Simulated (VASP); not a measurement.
A run of VASP 6.6.1 is set up as follows.

The input INCAR:

```
SYSTEM = ZrPbO3
PREC = Accurate
ENCUT = 520
EDIFF = 1E-7
ISMEAR = 0
SIGMA = 0.05
LREAL = .False.
LASPH = .True.
NELM = 100
ALGO = Fast
ISIF = 2
LWAVE = .False.
LCHARG = .False.
GGA = PE
NBANDS = 30
```

The input KPOINTS:

```
Automatic mesh
0
Gamma
  6 6 6
  0 0 0
```

POSCAR

```
ZrPbO3
1.0
    4.2089330000      0.0000000000      0.0000000000
    0.0000000000      4.2089330000      0.0000000000
    0.0000000000      0.0000000000      4.2089330000
Zr Pb O
1 1 3
Direct
    0.0000000000      0.0000000000     -0.0356384860
    0.5000000000      0.5000000000      0.5000000000
    0.5000000000      0.0000000000      0.0000000000
    0.0000000000      0.0000000000      0.5000000000
    0.0000000000      0.5000000000      0.0000000000
```

Potentials or basis: VASP PAW PBE potentials, release 64 (Zr_sv, Pb_d, O).

Command:

```sh
$ cat potpaw_PBE.64/Zr_sv/POTCAR potpaw_PBE.64/Pb_d/POTCAR potpaw_PBE.64/O/POTCAR > POTCAR
$ mpirun -np 1 vasp_std > vasp.out
```

Question: What does it give for the pressure?

Answer: -1.1 GPa.

Question: Estimate the band gap on the k mesh.

Answer: 2.21 eV, indirect (least direct gap 2.39 eV).

Forces in eV/Å, atoms in the order of the input:
```
Zr   0.000  0.000  1.529
Pb   0.000  0.000 -0.323
O    0.000  0.000 -0.038
O    0.000  0.000 -1.130
O    0.000  0.000 -0.038
```

Caveat: spin-orbit coupling is left out, which as a rule narrows the gap of such compounds by several tenths of an eV; forces of over 1 eV/Å show positions far from the minimum, so gaps and moduli don't describe the material at rest. A k mesh can miss the band edges.

Timing: the PBE single point behind this (5 atoms in its input) needed 4.1 min of wall time on one MPI rank of AMD EPYC 7R13 (Zen 3). The host was shared, so the time is rough.
